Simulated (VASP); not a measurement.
# Gap of InP, level by level

Wanted: bands and gap of InP from one functional after another. The levels: LDA, PBE, r2SCAN, TB-mBJ, BLYP, TPSS, HSE06, PBE0, HSEsol, r2SCANh, B3LYP, PBE + SOC, HSE06 + SOC and TB-mBJ + SOC. LASPH is on for some levels and off for others; the table marks which. The start is a cell from a database of measured crystal structures.

Calculated with VASP 6.6.1; LDA; plane waves and PAW (In_d, P), in the first sound run; inputs show where later runs differ.

## 1. The starting structure

The structure is cubic, space group F-43m (No. 216). Conventional cell: a = 5.869 Å, b = 5.869 Å, c = 5.869 Å, α = 90.00°, β = 90.00°, γ = 90.00°. In has 4 P at 2.54 Å nearest. P has 4 In at 2.54 Å nearest. Farther neighbours are not listed.

## 2. Bands with LDA, k 4×4×4

The mesh alone shows little of the dispersion and can miss band extrema, so KPOINTS_OPT adds a path through the symmetry points after the self-consistent cycle. LDA, the lowest rung, knows the local density alone.

Input file INCAR:

```
SYSTEM = InP
PREC = Accurate
ENCUT = 400
EDIFF = 1E-06
NELM = 100
ISMEAR = 0
SIGMA = 0.02
LREAL = .FALSE.
ALGO = Normal
GGA = CA
NBANDS = 21
LORBIT = 11
LWAVE = .FALSE.
LCHARG = .FALSE.
KPAR = 4
```

Input file POSCAR:

```
InP
1.0
    0.0000000000      2.9343500000      2.9343500000
    2.9343500000      0.0000000000      2.9343500000
    2.9343500000      2.9343500000      0.0000000000
In P
1 1
Direct
    0.0000000000      0.0000000000      0.0000000000
    0.2500000000      0.2500000000      0.2500000000
```

Input file KPOINTS:

```
Automatic mesh
0
Gamma
4 4 4
0 0 0
```

Input file KPOINTS_OPT:

```
Line mode
16
Line-mode
Reciprocal
  0.00000000   0.00000000   0.00000000 GAMMA
  0.50000000   0.00000000   0.50000000 X

  0.50000000   0.00000000   0.50000000 X
  0.50000000   0.25000000   0.75000000 W

  0.50000000   0.25000000   0.75000000 W
  0.37500000   0.37500000   0.75000000 K

  0.37500000   0.37500000   0.75000000 K
  0.00000000   0.00000000   0.00000000 GAMMA

  0.00000000   0.00000000   0.00000000 GAMMA
  0.50000000   0.50000000   0.50000000 L

  0.50000000   0.50000000   0.50000000 L
  0.62500000   0.25000000   0.62500000 U

  0.62500000   0.25000000   0.62500000 U
  0.50000000   0.25000000   0.75000000 W

  0.50000000   0.25000000   0.75000000 W
  0.50000000   0.50000000   0.50000000 L

  0.50000000   0.50000000   0.50000000 L
  0.37500000   0.37500000   0.75000000 K

  0.62500000   0.25000000   0.62500000 U
  0.50000000   0.00000000   0.50000000 X
```

Potentials, in the order of the species: In_d and P (PBE family, release 64).

Run with:

```sh
$ mpirun -np 4 vasp_std
```

Numbers of over 12 decimals in the logs are rounded to 6 here.

What it wrote:

```text
[banner, memory and clock lines left out]
running    4 mpi-ranks, on    1 nodes
 distrk:  each k-point on    1 cores,    4 groups
 distr:  one band on    1 cores,    1 groups

 POSCAR found type information on POSCAR InP
 POSCAR found :  2 types and       2 ions
|                                                                             |
|               ----> ADVICE to this user running VASP <----                  |
|                                                                             |
|     You enforced a specific xc type in the INCAR file but a different       |
|     [... a line on the potential file left out ...]
|     I HOPE YOU KNOW WHAT YOU ARE DOING!                                     |
|                                                                             |

 LDA part: xc-table for (Slater(with rela. corr.)+CA(PZ))
 , standard interpolation
 POSCAR, INCAR and KPOINTS ok, starting setup
 FFT: planning ... GRIDC
 FFT: planning ... GRID_SOFT
 FFT: planning ... GRID
 WAVECAR not read
 entering main loop
       N       E                     dE             d eps       ncg     rms          rms(c)
DAV:   1     0.117276944015E+03    0.11728E+03   -0.64423E+03   341   0.765E+02
DAV:   2    -0.685478071578E+00   -0.11796E+03   -0.11043E+03   351   0.235E+02
DAV:   3    -0.984525295558E+01   -0.91598E+01   -0.90711E+01   404   0.673E+01
DAV:   4    -0.100802709739E+02   -0.23502E+00   -0.23479E+00   386   0.105E+01
DAV:   5    -0.100923329776E+02   -0.12062E-01   -0.12061E-01   497   0.223E+00    0.543E+00
DAV:   6    -0.964330544143E+01    0.44903E+00   -0.47145E-01   521   0.120E+01    0.289E+00
DAV:   7    -0.959957177610E+01    0.43734E-01   -0.10542E-01   502   0.270E+00    0.943E-01
DAV:   8    -0.959401558172E+01    0.55562E-02   -0.14464E-02   441   0.986E-01    0.414E-01
DAV:   9    -0.959386028872E+01    0.15529E-03   -0.11387E-03   442   0.258E-01    0.194E-01
DAV:  10    -0.959389726573E+01   -0.36977E-04   -0.13507E-04   497   0.116E-01    0.973E-02
DAV:  11    -0.959390123212E+01   -0.39664E-05   -0.23287E-05   447   0.709E-02    0.618E-02
DAV:  12    -0.959389978674E+01    0.14454E-05   -0.25143E-06   381   0.922E-03    0.107E-02
DAV:  13    -0.959389978376E+01    0.29800E-08   -0.36175E-07   253   0.272E-03
   1 F= -.95938998E+01 E0= -.95938998E+01  d E =-.164982E-46
 Start KPOINTS_OPT (optional k-point list driver)
k-point batch [1-8\160]
       N       E                     dE             ncg
DAV:   1     0.420890328562E+03   -0.13189E+03      349
DAV:   2    -0.557650606958E+03   -0.97854E+03      361
DAV:   3    -0.635945834086E+03   -0.78295E+02      371
DAV:   4    -0.638213611379E+03   -0.22678E+01      411
DAV:   5    -0.638322487897E+03   -0.10888E+00      492
DAV:   6    -0.638324933010E+03   -0.24451E-02      443
DAV:   7    -0.638324976480E+03   -0.43470E-04      482
DAV:   8    -0.638324977211E+03   -0.73117E-06      387
[...]
k-point batch [153-160\160]
       N       E                     dE             ncg
DAV:   1     0.277780257975E+03   -0.41282E+04      341
DAV:   2    -0.653656141390E+03   -0.93144E+03      372
DAV:   3    -0.730995822396E+03   -0.77340E+02      438
DAV:   4    -0.733057815727E+03   -0.20620E+01      407
DAV:   5    -0.733163920148E+03   -0.10610E+00      489
DAV:   6    -0.733165986932E+03   -0.20668E-02      436
DAV:   7    -0.733166038541E+03   -0.51609E-04      484
DAV:   8    -0.733166039346E+03   -0.80525E-06      375
```

Wall time 7.8 s (4 MPI ranks of Intel Xeon 6975P-C (Granite Rapids), shared host); peak memory 0.55 GiB; 29 s of CPU time.

The logs omit lines about the potential files and the build; timing stands in the text.

From OUTCAR (step 2):

```text
ion  position               nearest neighbor table
   1  0.000  0.000  0.000-   2 2.54   2 2.54   2 2.54   2 2.54
   2  0.250  0.250  0.250-   1 2.54   1 2.54   1 2.54   1 2.54

  LATTYP: Found a face centered cubic cell.
 ALAT       =     5.8687000000

 Subroutine GETGRP returns: Found 24 space group operations
 (whereof 24 operations were pure point group operations)

The static configuration has the point symmetry T_d .

 Found      8 irreducible k-points:

   k-points           NKPTS =      8   k-points in BZ     NKDIM =      8   number of bands    NBANDS=     21

   dimension x,y,z NGX =    28 NGY =   28 NGZ =   28
   dimension x,y,z NGXF=    56 NGYF=   56 NGZF=   56

   ENCUT  =  400.0 eV  29.40 Ry    5.42 a.u.   6.77  6.77  6.77*2*pi/ulx,y,z

   NELECT =      18.0000    total number of electrons

 k-points in reciprocal lattice and weights: Automatic mesh
   0.00000000  0.00000000  0.00000000       0.016
   0.25000000  0.00000000  0.00000000       0.125
   0.50000000  0.00000000  0.00000000       0.062
   0.25000000  0.25000000  0.00000000       0.094
   0.50000000  0.25000000  0.00000000       0.375
  -0.25000000  0.25000000  0.00000000       0.188
   0.50000000  0.50000000  0.00000000       0.047
  -0.25000000  0.50000000  0.25000000       0.094

 average (electrostatic) potential at core
       1 -95.5552       2 -82.6542

 E-fermi :   5.1626

 k-point     1 :       0.0000    0.0000    0.0000
  band No.  band energies     occupation
    ...
      5      -9.0799      2.00000
      6      -6.5727      2.00000
      7       4.9624      2.00000
      8       4.9624      2.00000
      9       4.9624      2.00000
     10       5.4312      0.00000
     11       8.8985      0.00000
     12       8.8985      0.00000
     13       8.8985      0.00000
     14      13.1755      0.00000
    ...

 k-point     2 :       0.2500    0.0000    0.0000
  band No.  band energies     occupation
    ...
      5      -9.0772      2.00000
      6      -5.8905      2.00000
      7       1.4326      2.00000
      8       4.3891      2.00000
      9       4.3891      2.00000
     10       6.5512      0.00000
     11       9.6124      0.00000
     12       9.6124      0.00000
     13      10.1062      0.00000
     14      13.4817      0.00000
    ...

 k-point     3 :       0.5000    0.0000    0.0000
  band No.  band energies     occupation
    ...
      5      -9.0661      2.00000
      6      -4.8200      2.00000
      7      -0.8845      2.00000
      8       3.9678      2.00000
      9       3.9678      2.00000
     10       6.2511      0.00000
     11       9.6406      0.00000
     12       9.6406      0.00000
     13      11.8183      0.00000
     14      14.1529      0.00000
    ...

  Total       -0.3421521     -0.3421521     -0.3421521      0.0000000      0.0000000      0.0000000
  in kB      -10.8483588    -10.8483588    -10.8483588      0.0000000      0.0000000      0.0000000
  external PRESSURE =     -10.8483588 kB  Pullay stress =       0.0000000 kB

  energy-cutoff  :      400.00
  volume of cell :       50.53
      direct lattice vectors                 reciprocal lattice vectors
     0.000000000  2.934350000  2.934350000    -0.170395488  0.170395488  0.170395488
     2.934350000  0.000000000  2.934350000     0.170395488 -0.170395488  0.170395488
     2.934350000  2.934350000  0.000000000     0.170395488  0.170395488 -0.170395488

 POSITION                                       TOTAL-FORCE (eV/Angst)
 -----------------------------------------------------------------------------------
      0.00000      0.00000      0.00000         0.000000      0.000000      0.000000
      1.46717      1.46717      1.46717        -0.000000     -0.000000     -0.000000
 -----------------------------------------------------------------------------------
    total drift:                                0.000000      0.000000     -0.000000

  FREE ENERGIE OF THE ION-ELECTRON SYSTEM (eV)
  ---------------------------------------------------
  free  energy   TOTEN  =        -9.5938997838 eV

  energy  without entropy=       -9.5938997838  energy(sigma->0) =       -9.59389978

 total charge
# of ion       s       p       d       tot
------------------------------------------
    1        0.827   0.788   9.905  11.521
    2        1.015   1.487   0.000   2.502
--------------------------------------------------
tot          1.842   2.275   9.905  14.022

[... 3 further parts left out ...]
```

Spin-orbit coupling is off here; with elements this heavy it splits and shifts levels by tenths of an eV or more. The PAW data sets were made with PBE, though LDA sets exist; this is a small mismatch.

This step gave:

* SCF cycles: 13
* electrons: 18
* bands: 21
* irreducible k-points: 8
* symmetry operations: 24
* free energy (TOTEN): -9.594 eV
* Fermi energy: 5.163 eV
* pressure: -1.085 GPa
* metallic: no
* least gap on mesh and path: 0.4688 eV
* least direct gap on mesh and path: 0.4688 eV
* valence top at k: 0, 0, 0
* conduction bottom at k: 0, 0, 0
* least direct gap at k: 0, 0, 0

Electronic bands along the path, in eV, zero at the valence-band top; v1 is the highest filled band, c1 the lowest empty one:

```
          point     v3     v2     v1    c1    c2    c3    c4
              Γ   0.00   0.00   0.00  0.47  3.94  3.94  3.94
0.53 of the way  -3.66  -1.56  -1.56  2.19  2.95  6.48  6.48
              X  -5.88  -2.37  -2.37  1.56  2.10  8.97  9.39
0.47 of the way  -5.82  -2.68  -2.68  2.40  2.85  7.66  7.70
              W  -5.74  -3.01  -2.99  4.16  4.26  5.37  6.04
0.47 of the way  -5.73  -3.27  -2.47  3.06  4.29  6.14  6.69
              K  -5.74  -3.38  -1.98  2.18  4.25  7.37  7.39
0.47 of the way  -4.11  -2.25  -0.67  2.73  4.66  4.97  5.00
              Γ   0.00   0.00   0.00  0.47  3.94  3.94  3.94
0.47 of the way  -3.28  -0.52  -0.52  1.61  4.61  4.61  4.96
              L  -5.85  -0.99  -0.99  1.29  4.68  4.68  6.86
0.53 of the way  -5.68  -2.69  -1.46  2.53  4.41  5.77  6.72
              U  -5.74  -3.38  -1.98  2.18  4.25  7.37  7.39
0.47 of the way  -5.73  -3.29  -2.38  2.88  4.29  6.31  6.82
              W  -5.74  -3.01  -2.99  4.16  4.26  5.37  6.04
0.47 of the way  -5.65  -2.87  -1.76  3.13  4.02  5.75  7.17
              L  -5.85  -0.99  -0.99  1.29  4.68  4.68  6.86
0.53 of the way  -5.68  -2.69  -1.46  2.53  4.41  5.77  6.72
              K  -5.74  -3.38  -1.98  2.18  4.25  7.37  7.39
      jump to U  -5.74  -3.38  -1.98  2.18  4.25  7.37  7.39
0.47 of the way  -5.84  -2.85  -2.25  1.87  2.81  8.14  8.49
              X  -5.88  -2.37  -2.37  1.56  2.10  8.97  9.39
```

Of the projections kept (In, P), the largest for each band there; the rest of the weight can lie on other orbitals:

| point | v3 | v2 | v1 | c1 | c2 | c3 | c4 |
| --- | --- | --- | --- | --- | --- | --- | --- |
| Γ | P 0.75 | P 0.75 | P 0.75 | P 0.51 | In 0.96 | In 0.96 | In 0.96 |
| X | In 0.77 | P 0.59 | P 0.59 | In 0.74 | In 0.72 | P 0.82 | In 0.58 |
| W | In 0.78 | P 0.58 | P 0.52 | P 0.65 | P 0.54 | In 0.75 | In 0.92 |
| K | In 0.76 | P 0.54 | P 0.60 | In 0.72 | P 0.54 | In 0.50 | In 0.62 |
| Γ | P 0.75 | P 0.75 | P 0.75 | P 0.51 | In 0.96 | In 0.96 | In 0.96 |
| L | In 0.66 | P 0.66 | P 0.66 | In 0.65 | In 0.85 | In 0.85 | P 0.72 |

The electronic bands as a text plot (rows in eV, shown from -5.9 to 6.5 only):

```
    6.2 |            +++               +     +   ++
    5.7 |   +        ++    ++               +    +  ++     +
    5.2 |                 ++++++      +    +      ++  +   +
    4.7 | ++             +  +++ +    ++++++  ++        +++  ++
    4.2 |+           ++++     +++++++      ++  ++++++++   ++
    3.6 |++         ++          +                + ++         +
    3.1 |  + +      +  +                             +
    2.6 |   + ++   +      +++++             ++  +     +    ++  +
    2.1 |  + ++ ++++    ++     +           +  ++          +  ++ +
    1.6 | +    ++++             +   +++++ +            + +     ++
    1.1 |                          +     +              +
    0.6 |+                       ++
    0.0 |*                      *****
   -0.5 |***                 *****   **
   -1.0 |   *               *  *   *   *****           ****
   -1.5 | ** **           **  * *   *      ***       *** * **
   -2.0 |      *        **   *                **    * *   *  ***
   -2.5 |   *   ****   *       *     *      *   ** * *     *   **
   -3.1 |           ****   ** *              *   ****       * *
   -3.6 |    *          ***           *       ***            *
   -4.1 |     *              *
   -4.6 |                              *
   -5.1 |      *           **
   -5.6 |       ***********             *************************
         Γ       X    W  K        Γ      L     U  W     L   K|U X
```

The gap is 0.47 eV, direct at Γ.

(Part 1 of 8 ends here.)

[Lines on the potential files, build, host, timing and source positions are cut from VASP's logs without a mark.]

[Logs are printed without paths, hosts, clocks, repeated set-up lines and the standing remarks that a program may print on its own settings, such as how far it seeks lower states.]

[Hosts, paths, dates, database ids (printed as entryN), source tags and the programs' standing remarks are cut or masked in the printed files.]

[A measured line is paired with the nearest computed mode of its activity, which favours agreement.]

[In band tables of VASP the shares of atoms and orbitals are scaled to a sum of 1 inside the atoms' spheres.]
